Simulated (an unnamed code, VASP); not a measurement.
# CdGeAs2: VASP beside the unnamed code, part 2 of 2

One calculation is typed for both programs; each brings its own data sets. How far apart do they land? The two relaxations start from unlike cells of this crystal (the structure described is the unnamed code's start), so only their ends are compared.

VASP 6.6.1 and the unnamed code.

So far: Starting point; VASP: relaxation of cell and atoms, BLYP.

## (3) the unnamed code: relaxation of cell and atoms, BLYP

Level of this step: the unnamed code beside VASP: Kohn-Sham DFT, plane waves, BLYP (unnamed code).

The unnamed code runs on its default PAW (the set named soft_2) files.

Its own start cell and the same functional (in two slightly different forms), mesh and smearing now go to the unnamed code, which takes its cutoff from its data sets.

The input, input.yaml:

```yaml
crystal:
  lattice:
    - [-2.9888745628, 2.9888745628, 5.6642966801]
    - [2.9888745628, -2.9888745628, 5.6642966801]
    - [2.9888745628, 2.9888745628, -5.6642966801]
  atoms:
    - { symbol: Cd, position: [0.25, 0.75, 0.5] }
    - { symbol: Cd, position: [0.5, 0.5, 0.0] }
    - { symbol: Ge, position: [0.0, 0.0, 0.0] }
    - { symbol: Ge, position: [0.75, 0.25, 0.5] }
    - { symbol: As, position: [0.875, 0.34621757, 0.97121757] }
    - { symbol: As, position: [0.65378243, 0.625, 0.52878243] }
    - { symbol: As, position: [0.375, 0.90378243, 0.02878243] }
    - { symbol: As, position: [0.09621757, 0.125, 0.47121757] }
kpoints:
  mp_grid: { grid: [8, 8, 8] }
hamiltonian:
  xc: blyp
scf:
  occupations: { method: gaussian, width: 0.01 }
output:
  forces: true
  stress: true
  eigenvalues: true
relax:
  adjacent_minimum: "off"
  f_tol: 0.005
  max_steps: 60
  cell: { stress_tol: 0.03 }
```

The run is started by

```
$ dft run input.yaml --threads 8 --pin off --max-ram 16384MiB --backend cpu --events-out ev --progress --plain --runs-dir out
```

Numbers of over 12 decimals in the logs are rounded to 6 here.

The log of the run:

```text
Engine: dft, aarch64-unknown-linux-gnu
Pseudopotentials: kind: paw
Pseudopotential: Cd, paw, valence charge 20, recommended cutoff 420 eV (normal), Cd.paw
Pseudopotential: Ge, paw, valence charge 14, recommended cutoff 420 eV (normal), Ge.paw
Pseudopotential: As, paw, valence charge 15, recommended cutoff 420 eV (normal), As.paw
Functional definition: BLYP
  parameter beta = 0.0042
  parameter a = 0.04918
  parameter b = 0.132
  parameter c = 0.2533
  parameter d = 0.349
  exchange = b88_x(beta = beta)
  correlation = lyp_c(a = a, b = b, c = c, d = d)
Crystal: 8 atoms, lattice volume = 202.405 Å³
Basis set: ecut = 420 eV, 3943 PW (Γ), exchange–correlation on 96×96×96 points (8 copies of the dense FFT grid, shifted against one another)
Bands: 77, of which v1, the nominal top of the filled ones, is band 64 counted from 1 (63 counted from 0)
Symmetry: 8 space group operations
Space group: I-42d (ITA 122), of the structure as read, at distance tolerance 5.9e-5 Å
k-points: 59 of 512 (time reversal used)
Non-local potential: Cd, projectors of the file, l = 0: 3, l = 1: 2, l = 2: 2, l = 3: 1
Non-local potential: Ge, projectors of the file, l = 0: 2, l = 1: 2, l = 2: 3, l = 3: 1
Non-local potential: As, projectors of the file, l = 0: 2, l = 1: 2, l = 2: 3, l = 3: 1
PAW form: soft (Blöchl's): semilocal exchange-correlation on the pseudo side does not see the compensation charge
PAW frozen core: Cd, regenerated for the run's functional, and the local potential with it (the file was generated under x = pbe(κ = 0.804, μ = 0.219515), c = pbe(β = 0.066725))
PAW frozen core: Ge, regenerated for the run's functional, and the local potential with it (the file was generated under x = pbe(κ = 0.804, μ = 0.219515), c = pbe(β = 0.066725))
PAW frozen core: As, regenerated for the run's functional, and the local potential with it (the file was generated under x = pbe(κ = 0.804, μ = 0.219515), c = pbe(β = 0.066725))
PAW one-centre angular grid: Cd, 590 points (default); XC on 64 Gauss nodes
PAW one-centre angular grid: Ge, 590 points (default); XC on 64 Gauss nodes
PAW one-centre angular grid: As, 590 points (default); XC on 64 Gauss nodes
Initial density: superposition of atomic densities (neutral atoms: chi_scale 0, normalization atom), corrected by the library's trained network
Initial wavefunctions: pseudopotential atomic-orbital guess
Functional: x = b88, c = lyp
SCF iter   1: F=—  HF=-44618.346756 eV  |F-HF|=—  |Δ(HF+E_count)|=         —  Δρ=5.09e-3  dr2=4.50e-2  ethr=1.77e-3  ⟨swp⟩=6.0  Hψ=15535  notcnv=0  defer=9
preconditioner: auto → Resta (q_TF=auto, 2.528 Å⁻¹)  ε∞=4.2  [insulator: Δε(μ)=0.125 eV  Ē_g=10.510 eV  σ=0.010 eV  W_gap=1.00  n_scr=60 (ndim 8)  ℏωp=18.8 eV  f_vac=0.125  D(μ)=0.00/eV (n_scr^D=0)  ε∞_Penn≈4.2]
SCF iter   2: F=—  HF=-44618.337336 eV  |F-HF|=—  |Δ(HF+E_count)|=   9.42e-3  Δρ=2.72e-3  dr2=1.53e-2  ethr=3.51e-5  ⟨swp⟩=2.0  Hψ=7044  notcnv=0  defer=433
SCF iter   3: F=—  HF=-44618.332251 eV  |F-HF|=—  |Δ(HF+E_count)|=   5.09e-3  Δρ=5.08e-4  dr2=5.22e-4  ethr=1.19e-5  ⟨swp⟩=2.9  Hψ=6197  notcnv=0  defer=433
SCF iter   4: F=—  HF=-44618.332118 eV  |F-HF|=—  |Δ(HF+E_count)|=   1.33e-4  Δρ=1.73e-4  dr2=6.89e-5  ethr=4.08e-7  ⟨swp⟩=2.0  Hψ=8099  notcnv=0  defer=433
SCF iter   5: F=—  HF=-44618.332148 eV  |F-HF|=—  |Δ(HF+E_count)|=   3.01e-5  Δρ=6.86e-5  dr2=1.04e-5  ethr=5.38e-8  ⟨swp⟩=2.0  Hψ=7414  notcnv=0  defer=433
SCF iter   6: F=—  HF=-44618.332156 eV  |F-HF|=—  |Δ(HF+E_count)|=   7.75e-6  Δρ=2.51e-5  dr2=1.21e-6  ethr=8.11e-9  ⟨swp⟩=3.0  Hψ=7772  notcnv=0  defer=433
SCF iter   7: F=-44618.332157 eV  HF=-44618.332157 eV  |F-HF|=9.10e-8  |Δ(HF+E_count)|=   6.87e-7  Δρ=7.56e-6  dr2=9.95e-8  ethr=7.81e-11  ⟨swp⟩=7.6  Hψ=20797  notcnv=0
SCF 1 converged in 7 iterations: F = -44618.332157 eV  dr2 = 9.95e-8
  greatest PAW one-centre occupation: 1.000 electrons in one spin orbital (limit 2), on the Cd atom at site 1 (counted from 0), in its partial waves of l = 0
relax step   1: F+E_penalty+E_count = -44618.33215677 eV  Δ(F+E_penalty+E_count) = +0.000e0 eV  max|allowed force component| = 1.890e-1 eV/Å  Δτ_max = 0.0000 Å  P = +5.630 GPa  Ω = 202.405 Å³  (7 SCF iters, dr2 threshold 1.00e-7 eV, accepted)
[...]
relax step   5: F+E_penalty+E_count = -44618.67973936 eV  Δ(F+E_penalty+E_count) = -4.316e-5 eV  max|allowed force component| = 4.061e-5 eV/Å  Δτ_max = 0.0006 Å  P = +0.001 GPa  Ω = 224.144 Å³  energy of the carried Pulay correction = -4.336e-3 eV  (5 SCF iters, dr2 threshold 3.04e-9 eV, accepted)
[...]
relax step   6: F+E_penalty+E_count = -44618.68440694 eV  Δ(F+E_penalty+E_count) = -4.668e-3 eV  max|allowed force component| = 3.747e-4 eV/Å  Δτ_max = 0.0000 Å  P = +0.011 GPa  Ω = 224.144 Å³  stress off target by 1.41e-2 GPa  SCF on the basis re-selected at this cell (its energy is not comparable with the rows above)  (8 SCF iters)
basis re-selected at this cell: Δ(F+E_penalty+E_count) = -4.668e-3 eV, ΔP = +0.010 GPa vs the last step (what re-selecting the basis moved, of the pressure what is left beyond the Pulay correction that the steps carried, after the strain that the cell walked since its last selection, with what the two solves' SCF thresholds leave and, on support functions, any second-order correction that the steps lacked; it is no measure of the basis error at this ecutwfc). The dense FFT grid was sized anew with the basis: this SCF ran on 50×50×50 points, the steps before it on 48×48×48, so part of this shift can come from that change (see relax.cell in the input reference). [rest of the remark cut]
SCF converged after 8 iterations
Free energy (F): -44618.684407 eV
Harris-Foulkes:  -44618.684407 eV  (|F-HF|=7.28e-12)
Internal energy: -44618.684407 eV  (E = F + TS)
E sigma→0 (E₀):  -44618.684407 eV
Fermi energy:    7.576015 eV
--- Per-component energies (eV) ---
  E_band       = -2427.688510
  E_kinetic    = 1641.512316
  E_local      = -20795.577660  (includes V_loc(G=0)·N_el)
  E_nonlocal   = -1806.005865
  E_hartree    = 10081.471413
  E_xc         = -807.749414
  E_vxc        = -867.752534  (∫ρ·V_xc dr)
  E_paw        = -19651.625519  (= ΣΔE_a)
  E_vpaw       = -762.807997  (= ΣTr[D̂ρ^β])
  E_aug_tail   = 0.000697  (compensation charges beyond the density's cutoff)
  E_ewald      = -13281.875189
  E_core_change = 1.164813  (= ΣΔE_core)
  E_smearing   = -0.000000  (= −TS)
  E_closure    = -0.000000  (closes the sum)
  Σ components = -44618.684407   (vs F -44618.684407, Δ=0.00e0)
--- Forces (eV/Å), atoms counted from 1 ---
  atom   1  Cd    -0.00000000    -0.00000000     0.00000000
  atom   2  Cd    -0.00000000     0.00000000     0.00000000
  atom   3  Ge     0.00000000     0.00000000     0.00000000
  atom   4  Ge    -0.00000000    -0.00000000    -0.00000000
  atom   5  As    -0.00037472    -0.00000000    -0.00000000
  atom   6  As     0.00000000     0.00037472     0.00000000
  atom   7  As     0.00037472    -0.00000000    -0.00000000
  atom   8  As     0.00000000    -0.00037472     0.00000000
  max |Σ_I F_I| component: 5.20e-18 eV/Å
--- Stress (GPa, compression-positive) ---
        0.008951       0.000000       0.000000
        0.000000       0.008951      -0.000000
        0.000000      -0.000000       0.014087
  P = ⅓ Tr σ = 0.0107 GPa (0.107 kbar)
--- Band table (eV; the first three rows and the last of 59) ---
  k-point 0: bands = [... 60 lower, 5.7448, 6.7026, 7.4435, 7.4435, 7.6267, 9.1726, 9.2861, 10.3321, ... 9 higher]
  k-point 1: bands = [... 60 lower, 5.7463, 6.0402, 7.3300, 7.3945, 8.1211, 9.2597, 9.8681, 10.2002, ... 9 higher]
  k-point 2: bands = [... 60 lower, 6.0181, 6.3214, 6.7176, 7.2649, 8.6095, 9.1952, 9.9073, 10.1446, ... 9 higher]
  k-point 58: bands = [... 60 lower, 5.9607, 5.9607, 6.7316, 6.7316, 8.9039, 8.9039, 9.3559, 9.3559, ... 9 higher]
--- Relaxed structure (5 steps of the walk, 5 accepted, 1 SCFs on fresh bases) ---
  F+E_penalty+E_count = -44618.68440694 eV   max|allowed force component| = 3.747e-4 eV/Å   (the final SCF, on the basis selected at the relaxed cell)
  cell:  # Å, volume = 224.1436 Å³
    - [-3.084762, 3.084762, 5.888750]
    - [3.084762, -3.084762, 5.888750]
    - [3.084762, 3.084762, -5.888750]
  atoms:
    - { symbol: Cd, position: [0.250000, 0.750000, 0.500000] }
    - { symbol: Cd, position: [0.5, 0.5, 2.2671622497554307e-19] }
    - { symbol: Ge, position: [2.2218190047603254e-19, 0, 2.26716224975545e-19] }
    - { symbol: Ge, position: [0.750000, 0.250000, 0.500000] }
    - { symbol: As, position: [0.875000, 0.348639, 0.973639] }
    - { symbol: As, position: [0.651361, 0.625, 0.526361] }
    - { symbol: As, position: [0.375, 0.901361, 0.026361] }
    - { symbol: As, position: [0.098639, 0.125000, 0.473639] }
```

Elapsed: 88 s, on 8 threads of Arm Neoverse V1, shared host; peak memory 1.5 GiB.

Reading the cycles: dr2 is the Hartree energy of the density residual (eV), the measure of convergence; HF is the Harris–Foulkes estimate of the energy, which meets the free energy F at convergence.

## (4) Side by side

Known differences besides the potentials themselves: the data sets hold 128 valence electrons in the unnamed code (on its default PAW (the set named soft_2) files) and 72 in VASP; the cutoff is 420 eV in the unnamed code and 500 eV in VASP; the unnamed code makes its cores anew for this functional, VASP keeps those of its PBE data sets; VASP's log shows a relativistic correction to its local exchange, the unnamed code's none; the unnamed code adds a Pulay correction to the stress that steers its cell, VASP none. Total energies have different zeros and are not compared.

Compared:

| quantity | unnamed code | VASP | difference |
| --- | --- | --- | --- |
| volume (Å³) | 224.14 | 225.52 | -0.61 % |
| edge a after relaxation, in the typed setting (Å) | 7.329 | 7.342 | -0.18 % |

## (5) What came out

```yaml
difference_in_volume_relaxation_of_cell_and_atoms_blyp: -0.61 %
```

**Reading.** The difference in volume is -0.61 % (relaxation of cell and atoms, BLYP), within the 1.2 % picked in this series as the mark of a large difference, as far as the stopping tolerances let one tell. The data sets hold unlike numbers of valence electrons (128 in the unnamed code and 72 in VASP), so part of the differences may come from the potentials. Such differences can come from data sets, numerical settings and the points named under the comparisons, not from the functional's error against experiment.

[Lines on the potential files, build, host, timing and source positions are cut from VASP's logs without a mark.]

[Logs are printed without paths, hosts, clocks, repeated set-up lines and the standing remarks that a program may print on its own settings, such as how far it seeks lower states.]

[Hosts, paths, dates, database ids (printed as entryN), source tags and the programs' standing remarks are cut or masked in the printed files.]

[VASP runs that did not converge can be left out without a line of their own.]
